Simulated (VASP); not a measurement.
**Moments of LaCo2P2 against U**

Aim: follow the moments of LaCo2P2 as U grows. The starting structure is a computed structure from the Materials Project. The reference starts from ferromagnetic moments.

Program: VASP 6.6.1. Level of theory: Kohn-Sham DFT with plane waves and PAW; PBEsol, PBEsol+U (Co d 1 eV), PBEsol+U (Co d 2 eV) and PBEsol+U (Co d 4 eV). Results are calculated unless marked as measured.

## 1. Starting point

It takes space group I4/mmm (No. 139, tetragonal). Conventional cell: a = 3.800 Å, b = 3.800 Å, c = 11.014 Å, α = 90.00°, β = 90.00°, γ = 90.00°. Nearest to La lie 8 P at 3.15 Å and 8 Co at 3.35 Å. Nearest to Co lie 4 P at 2.20 Å and 4 Co at 2.69 Å and 4 La at 3.35 Å. P has 4 Co at 2.20 Å and 4 La at 3.15 Å nearest. Farther neighbours are not listed.

Structure file:

```xyz
5
Lattice="-3.8004 0.0000 0.0000 0.0000 3.8004 0.0000 1.9002 -1.9002 -5.5071" Properties=species:S:1:pos:R:3 pbc="T T T"
La    0.0000    0.0000    0.0000
Co    0.0000    1.9002   -2.7535
Co   -1.9002    0.0000   -2.7535
P     0.0000    0.0000   -3.8588
P    -1.9002    1.9002   -1.6483
```

## 2. Run with PBEsol

PBEsol restores the gradient expansion of exchange and is tuned for the cells of solids.

INCAR reads:

```
SYSTEM = LaCo2P2
PREC = Accurate
ENCUT = 400
EDIFF = 1E-07
NELM = 200
ISMEAR = 1
SIGMA = 0.15
LREAL = .FALSE.
ALGO = Normal
GGA = PS
NBANDS = 31
ISPIN = 2
MAGMOM = 0 2.4 2.4 0 0
LASPH = .TRUE.
LMAXMIX = 6
AMIX = 0.2
BMIX = 1E-04
AMIX_MAG = 0.8
BMIX_MAG = 1E-04
LORBIT = 11
LWAVE = .FALSE.
LCHARG = .FALSE.
KPAR = 8
```

POSCAR reads:

```
LaCo2P2
1.0
   -3.8003786470      0.0000000000      0.0000000000
    0.0000000000      3.8003786470      0.0000000000
    1.9001893235     -1.9001893235     -5.5070500327
La Co P
1 2 2
Direct
    0.0000000000      0.0000000000      0.0000000000
    0.2500000000      0.7500000000      0.5000000000
    0.7500000000      0.2500000000      0.5000000000
    0.3503490900      0.3503490900      0.7006981800
    0.6496509100      0.6496509100      0.2993018200
```

KPOINTS reads:

```
Automatic mesh
0
Gamma
8 8 8
0 0 0
```

PAW data sets: La, Co and P (PBE family, release 64).

Launch:

```sh
$ mpirun -np 8 vasp_std
```

What it wrote:

```text
[banner, memory and clock lines left out]
running    8 mpi-ranks, on    1 nodes
 distrk:  each k-point on    1 cores,    8 groups
 distr:  one band on    1 cores,    1 groups

 POSCAR found type information on POSCAR LaCoP
 POSCAR found :  3 types and       5 ions
|                                                                             |
|           W    W    AA    RRRRR   N    N  II  N    N   GGGG   !!!           |
|           W    W   A  A   R    R  NN   N  II  NN   N  G    G  !!!           |
|           W    W  A    A  R    R  N N  N  II  N N  N  G       !!!           |
|           W WW W  AAAAAA  RRRRR   N  N N  II  N  N N  G  GGG   !            |
|           WW  WW  A    A  R   R   N   NN  II  N   NN  G    G                |
|           W    W  A    A  R    R  N    N  II  N    N   GGGG   !!!           |
|                                                                             |
|     For optimal performance we recommend to set                             |
|       NCORE = 2 up to number-of-cores-per-socket                            |
|     NCORE specifies how many cores store one orbital (NPAR=cpu/NCORE).      |
|     This setting can greatly improve the performance of VASP for DFT.       |
|     The default, NCORE=1 might be grossly inefficient on modern             |
|     multi-core architectures or massively parallel machines. Do your        |
|     Unfortunately you need to use the default for GW and RPA                |
|     calculations (for HF NCORE is supported but not extensively tested      |
|     yet).                                                                   |
|                                                                             |

|                                                                             |
|               ----> ADVICE to this user running VASP <----                  |
|                                                                             |
|     You enforced a specific xc type in the INCAR file but a different       |
|     [... a line on the potential file left out ...]
|     I HOPE YOU KNOW WHAT YOU ARE DOING!                                     |
|                                                                             |

 LDA part: xc-table for (Slater+PW92), standard interpolation
 POSCAR, INCAR and KPOINTS ok, starting setup
 FFT: planning ... GRIDC
 FFT: planning ... GRID_SOFT
 FFT: planning ... GRID
 WAVECAR not read
 entering main loop
       N       E                     dE             d eps       ncg     rms          rms(c)
DAV:   1     0.258986512534E+03    0.25899E+03   -0.12485E+04  7804   0.141E+03
DAV:   2    -0.324947519644E+01   -0.26224E+03   -0.23802E+03  7524   0.277E+02
DAV:   3    -0.391665460841E+02   -0.35917E+02   -0.33388E+02  8925   0.116E+02
DAV:   4    -0.421445047759E+02   -0.29780E+01   -0.29186E+01 13120   0.325E+01
DAV:   5    -0.422625393744E+02   -0.11803E+00   -0.11768E+00 11139   0.617E+00    0.268E+01
DAV:   6    -0.468269452645E+02   -0.45644E+01   -0.11073E+02 12712   0.114E+02    0.300E+01
DAV:   7    -0.377404568595E+02    0.90865E+01   -0.28210E+01 11123   0.654E+01    0.102E+01
DAV:   8    -0.378521001651E+02   -0.11164E+00   -0.10052E+01 12898   0.186E+01    0.747E+00
DAV:   9    -0.377869655113E+02    0.65135E-01   -0.18758E+00 12192   0.109E+01    0.227E+00
DAV:  10    -0.377287979498E+02    0.58168E-01   -0.25566E-01 12835   0.417E+00    0.145E+00
DAV:  11    -0.377186568415E+02    0.10141E-01   -0.38683E-02 12193   0.123E+00    0.797E-01
DAV:  12    -0.377181628059E+02    0.49404E-03   -0.86225E-03 12745   0.662E-01    0.375E-01
DAV:  13    -0.377188183788E+02   -0.65557E-03   -0.25946E-03 12216   0.383E-01    0.190E-01
DAV:  14    -0.377190174784E+02   -0.19910E-03   -0.95212E-04 12413   0.227E-01    0.925E-02
DAV:  15    -0.377191015874E+02   -0.84109E-04   -0.21519E-04 13523   0.680E-02    0.657E-02
DAV:  16    -0.377191793090E+02   -0.77722E-04   -0.14927E-04 11823   0.772E-02    0.316E-02
DAV:  17    -0.377191850772E+02   -0.57682E-05   -0.37022E-05 14245   0.382E-02    0.202E-02
DAV:  18    -0.377191953009E+02   -0.10224E-04   -0.41641E-05 11701   0.361E-02    0.136E-02
DAV:  19    -0.377191955166E+02   -0.21568E-06   -0.74484E-06 12627   0.196E-02    0.696E-03
DAV:  20    -0.377191963705E+02   -0.85389E-06   -0.70074E-06 12013   0.137E-02    0.374E-03
DAV:  21    -0.377191964880E+02   -0.11754E-06   -0.17605E-06 13003   0.695E-03    0.165E-03
DAV:  22    -0.377191964563E+02    0.31726E-07   -0.10879E-07  6289   0.194E-03
   1 F= -.37719196E+02 E0= -.37719132E+02  d E =-.193231E-03  mag=     0.9601
```

Run time: 47 s. Hardware: 8 MPI ranks of AMD EPYC 9R45, shared host; peak memory 2.7 GiB.

Lines that name or quote the potential files are left out of all logs, and their timing lines are given in words.

Parts of OUTCAR (step 2):

```text
ion  position               nearest neighbor table
   1  0.000  0.000  0.000-   5 3.15   5 3.15   5 3.15   4 3.15   5 3.15   4 3.15   4 3.15   4 3.15
                             3 3.35   2 3.35   3 3.35   2 3.35   3 3.35   3 3.35   2 3.35   2 3.35
   2  0.250  0.750  0.500-   4 2.20   4 2.20   5 2.20   5 2.20   3 2.69   3 2.69   3 2.69   3 2.69
                             1 3.35   1 3.35   1 3.35   1 3.35
   3  0.750  0.250  0.500-   4 2.20   4 2.20   5 2.20   5 2.20   2 2.69   2 2.69   2 2.69   2 2.69
                             1 3.35   1 3.35   1 3.35   1 3.35
   4  0.350  0.350  0.701-   2 2.20   3 2.20   2 2.20   3 2.20   1 3.15   1 3.15   1 3.15   1 3.15

  LATTYP: Found a body centered tetragonal cell.
 ALAT       =     3.8003786470
 C/A-ratio  =     2.8981586017

 Subroutine GETGRP returns: Found 16 space group operations
 (whereof 16 operations were pure point group operations)

The static configuration has the point symmetry D_4h.

 Found     59 irreducible k-points:

   k-points           NKPTS =     59   k-points in BZ     NKDIM =     59   number of bands    NBANDS=     31

   dimension x,y,z NGX =    28 NGY =   28 NGZ =   40
   dimension x,y,z NGXF=    56 NGYF=   56 NGZF=   80

   ENCUT  =  400.0 eV  29.40 Ry    5.42 a.u.   6.20  6.20  9.99*2*pi/ulx,y,z

   NELECT =      39.0000    total number of electrons

 k-points in reciprocal lattice and weights: Automatic mesh
   0.00000000  0.00000000  0.00000000       0.002
   0.12500000  0.00000000 -0.00000000       0.016
   0.25000000  0.00000000 -0.00000000       0.016
   0.37500000  0.00000000 -0.00000000       0.016
   0.50000000  0.00000000 -0.00000000       0.008
   0.12500000  0.12500000 -0.00000000       0.016
   0.25000000  0.12500000  0.00000000       0.031
   0.37500000  0.12500000 -0.00000000       0.031
   0.50000000  0.12500000  0.00000000       0.031
[...]
0.12500000  0.12500000  0.37500000       0.008
   0.00000000  0.00000000  0.50000000       0.002

 average (electrostatic) potential at core
       1 -93.6944       2 -78.4238       3 -78.4238       4 -78.7568       5 -78.7568

 E-fermi :   9.9743

 spin component 1
 k-point     1 :       0.0000    0.0000    0.0000
  band No.  band energies     occupation
    ...
     16       8.6431      1.00000
     17       8.8609      1.00000
     18       8.8609      1.00000
     19       9.1843      1.00000
     20       9.2398      1.00000
     21      11.5164     -0.00000
     22      11.5164     -0.00000
     23      11.9809     -0.00000
     24      12.1361     -0.00000
     25      12.4558     -0.00000
    ...

 k-point     2 :       0.1250    0.0000   -0.0000
  band No.  band energies     occupation
    ...
     16       8.5613      1.00000
     17       8.6763      1.00000
     18       8.7548      1.00000
     19       9.3562      1.00000
     20       9.3886      1.00000
     21      11.2845     -0.00000
     22      11.3507     -0.00000
     23      12.1048     -0.00000
     24      12.1605     -0.00000
     25      12.4452     -0.00000
    ...

 k-point     3 :       0.2500    0.0000   -0.0000
  band No.  band energies     occupation
    ...
     16       8.3389      1.00000
     17       8.3447      1.00000
     18       8.5969      1.00000
     19       9.3919      1.00000
     20       9.7772      1.03437
     21      10.8427     -0.00000
     22      11.5214     -0.00000
     23      11.9673     -0.00000
     24      12.2129     -0.00000
     25      12.4251     -0.00000
    ...

 k-point     4 :       0.3750    0.0000   -0.0000
  band No.  band energies     occupation
    ...
     15       7.9224      1.00000
     16       7.9720      1.00000
     17       8.2202      1.00000
     18       8.4649      1.00000
     19       9.5863      1.00078
     20      10.0211      0.24967
     21      10.7851     -0.00000
     22      11.2054     -0.00000
     23      12.0157     -0.00000
     24      12.2968     -0.00000
    ...

 k-point     5 :       0.5000    0.0000   -0.0000
  band No.  band energies     occupation
    ...
     14       7.5302      1.00000
     15       7.7223      1.00000
     16       7.8275      1.00000
     17       8.2029      1.00000
     18       8.3165      1.00000
     19       9.9899      0.41265
     20      10.1490     -0.03485
     21      10.4389     -0.00005
     22      11.0253     -0.00000
     23      12.1895     -0.00000
    ...

 k-point     6 :       0.1250    0.1250   -0.0000
  band No.  band energies     occupation
    ...
     16       8.5013      1.00000
     17       8.5832      1.00000
     18       8.7271      1.00000
     19       9.4301      1.00000
     20       9.5533      1.00026
     21      10.7243     -0.00000
     22      11.6843     -0.00000
     23      12.0379     -0.00000
     24      12.2247     -0.00000
     25      12.3703     -0.00000
    ...

  Total       -2.2273162     -2.2273162     -1.2386402      0.0000000      0.0000000      0.0000000
  in kB      -44.8662419    -44.8662419    -24.9507156      0.0000000      0.0000000      0.0000000
  external PRESSURE =     -38.2277331 kB  Pullay stress =       0.0000000 kB

  energy-cutoff  :      400.00
  volume of cell :       79.54
      direct lattice vectors                 reciprocal lattice vectors
    -3.800378647  0.000000000  0.000000000    -0.263131675  0.000000000 -0.090792711
     0.000000000  3.800378647  0.000000000     0.000000000  0.263131675 -0.090792711
     1.900189324 -1.900189324 -5.507050033     0.000000000  0.000000000 -0.181585421

 POSITION                                       TOTAL-FORCE (eV/Angst)
 -----------------------------------------------------------------------------------
      0.00000      0.00000      0.00000         0.000000      0.000000      0.000000
      0.00000      1.90019     -2.75353        -0.000000     -0.000000      0.000000
     -1.90019      0.00000     -2.75353         0.000000      0.000000      0.000000
      0.00000      0.00000     -3.85878        -0.000000      0.000000     -0.328453
     -1.90019      1.90019     -1.64827         0.000000     -0.000000      0.328453
 -----------------------------------------------------------------------------------
    total drift:                               -0.000000      0.000000     -0.000000

  FREE ENERGIE OF THE ION-ELECTRON SYSTEM (eV)
  ---------------------------------------------------
  free  energy   TOTEN  =       -37.7191964563 eV

  energy  without entropy=      -37.7190032252  energy(sigma->0) =      -37.71913205

 total charge
# of ion       s       p       d       f       tot
--------------------------------------------------
    1        2.022   5.629   0.746   0.163   8.560
    2        0.461   0.607   7.505   0.000   8.574
    3        0.461   0.607   7.505   0.000   8.574
    4        1.021   1.464   0.000   0.000   2.485
    5        1.021   1.464   0.000   0.000   2.485
--------------------------------------------------
tot          4.987   9.773  15.755   0.163  30.677

 magnetization (x)
# of ion       s       p       d       f       tot
--------------------------------------------------
    1       -0.001   0.001   0.005  -0.003   0.001
    2        0.007  -0.002   0.474   0.000   0.479
    3        0.007  -0.002   0.474   0.000   0.479
    4        0.001   0.006   0.000   0.000   0.007
    5        0.001   0.006   0.000   0.000   0.007
--------------------------------------------------
tot          0.016   0.008   0.952  -0.003   0.973

[... 6 further parts left out ...]
```

The PAW data sets were made with PBE, which is usual practice but a small mismatch for other functionals. At this level the cell is under a tension of 3.8 GPa, so at these settings it is away from equilibrium.

PBEsol: the moments inside the Co spheres have a mean size of 0.48 μB, and the cell carries 0.96 μB, with no gap.

## 3. Run with PBEsol+U (Co d 1 eV)

The U is chosen by hand, not computed for this crystal, and pushes the named shell towards whole occupations. Against step 2 the input has LDAU = .TRUE., LDAUTYPE = 2, LDAUL = -1 2 -1, LDAUU = 0 1 0, LDAUJ = 0 0 0 and LDAUPRINT = 1.

INCAR, as its differences from that of step 2:

```diff
@@ -13,2 +13,8 @@
 MAGMOM = 0 2.4 2.4 0 0
+LDAU = .TRUE.
+LDAUTYPE = 2
+LDAUL = -1 2 -1
+LDAUU = 0 1 0
+LDAUJ = 0 0 0
+LDAUPRINT = 1
 LASPH = .TRUE.
```

POSCAR is that of step 2.

KPOINTS is that of step 2.

Launch:

```sh
$ mpirun -np 8 vasp_std
```

What it wrote:

```text
[banner, memory and clock lines left out]
running    8 mpi-ranks, on    1 nodes
[...]
[... a notice as in an earlier step ...]

 [... a notice as in an earlier step ...]

 LDA part: xc-table for (Slater+PW92), standard interpolation
 POSCAR, INCAR and KPOINTS ok, starting setup
[...]
entering main loop
       N       E                     dE             d eps       ncg     rms          rms(c)
DAV:   1     0.261733088267E+03    0.26173E+03   -0.12511E+04  7812   0.141E+03
DAV:   2    -0.107639670790E+01   -0.26281E+03   -0.23800E+03  7524   0.276E+02
DAV:   3    -0.369623225040E+02   -0.35886E+02   -0.33372E+02  8908   0.117E+02
DAV:   4    -0.399096475998E+02   -0.29473E+01   -0.28911E+01 12955   0.325E+01
[...]
DAV:  19    -0.359533213680E+02   -0.16288E-05   -0.93640E-06 12717   0.214E-02    0.534E-03
DAV:  20    -0.359533219693E+02   -0.60130E-06   -0.55545E-06 12185   0.108E-02    0.249E-03
DAV:  21    -0.359533219823E+02   -0.13079E-07   -0.50835E-07 10798   0.475E-03
   1 F= -.35953322E+02 E0= -.35952815E+02  d E =-.152151E-02  mag=     1.1139
```

The job ended after 42 s (8 MPI ranks; peak memory 2.7 GiB).

OUTCAR, selected parts (step 3):

```text
  Total       -2.3532715     -2.3532715     -2.0621406      0.0000000      0.0000000      0.0000000
  in kB      -47.4034405    -47.4034405    -41.5390047      0.0000000      0.0000000      0.0000000
  external PRESSURE =     -45.4486285 kB  Pullay stress =       0.0000000 kB

 POSITION                                       TOTAL-FORCE (eV/Angst)
 -----------------------------------------------------------------------------------
      0.00000      0.00000      0.00000        -0.000000     -0.000000      0.000000
      0.00000      1.90019     -2.75353        -0.000000      0.000000      0.000000
     -1.90019      0.00000     -2.75353         0.000000      0.000000      0.000000
      0.00000      0.00000     -3.85878        -0.000000      0.000000     -0.131546
     -1.90019      1.90019     -1.64827         0.000000     -0.000000      0.131546
 -----------------------------------------------------------------------------------
    total drift:                               -0.000000      0.000000     -0.000000

  FREE ENERGIE OF THE ION-ELECTRON SYSTEM (eV)
  ---------------------------------------------------
  free  energy   TOTEN  =       -35.9533219823 eV

  energy  without entropy=      -35.9518004707  energy(sigma->0) =      -35.95281481

 magnetization (x)
# of ion       s       p       d       f       tot
--------------------------------------------------
    1       -0.001   0.001   0.006  -0.003   0.002
    2        0.008  -0.005   0.557   0.000   0.560
    3        0.008  -0.005   0.557   0.000   0.560
    4        0.002   0.006   0.000   0.000   0.008
    5        0.002   0.006   0.000   0.000   0.008
--------------------------------------------------
tot          0.018   0.004   1.120  -0.003   1.140

[... 2 parts as in an earlier step ...]

[... 1 further part left out ...]
[key lines of the parts left out:]
E-fermi :   9.9026
```

PBEsol+U (Co d 1 eV): the moments inside the Co spheres have a mean size of 0.56 μB, and the cell carries 1.11 μB, with no gap.

## 4. Run with PBEsol+U (Co d 2 eV)

Against step 2 the input has LDAU = .TRUE., LDAUTYPE = 2, LDAUL = -1 2 -1, LDAUU = 0 2 0, LDAUJ = 0 0 0 and LDAUPRINT = 1.

INCAR, as its differences from that of step 3:

```diff
@@ -16,3 +16,3 @@
 LDAUL = -1 2 -1
-LDAUU = 0 1 0
+LDAUU = 0 2 0
 LDAUJ = 0 0 0
```

POSCAR is that of step 3.

KPOINTS is that of step 3.

Launch:

```sh
$ mpirun -np 8 vasp_std
```

What it wrote:

```text
[... set-up lines as in an earlier step ...]
 entering main loop
       N       E                     dE             d eps       ncg     rms          rms(c)
DAV:   1     0.264662210449E+03    0.26466E+03   -0.12530E+04  7804   0.141E+03
DAV:   2     0.973517337813E+00   -0.26369E+03   -0.23840E+03  7540   0.276E+02
DAV:   3    -0.349224355841E+02   -0.35896E+02   -0.33397E+02  8853   0.117E+02
DAV:   4    -0.378140068906E+02   -0.28916E+01   -0.28489E+01 12871   0.324E+01
[...]
DAV:  21    -0.342322911967E+02   -0.21741E-07   -0.12327E-06  9922   0.519E-03    0.175E-03
DAV:  22    -0.342322913451E+02   -0.14846E-06   -0.20547E-07  8979   0.389E-03    0.108E-03
DAV:  23    -0.342322913442E+02    0.94042E-09   -0.62101E-08  5425   0.162E-03
   1 F= -.34232291E+02 E0= -.34232308E+02  d E =0.508035E-04  mag=     1.2571
```

Wall time 51 s (8 MPI ranks); peak memory 2.7 GiB.

[end of part 1 of 2]

[Lines on the potential files, build, host, timing and source positions are cut from VASP's logs without a mark.]

[Logs are printed without paths, hosts, clocks, repeated set-up lines and the standing remarks that a program may print on its own settings, such as how far it seeks lower states.]

[Hosts, paths, dates, database ids (printed as entryN), source tags and the programs' standing remarks are cut or masked in the printed files.]
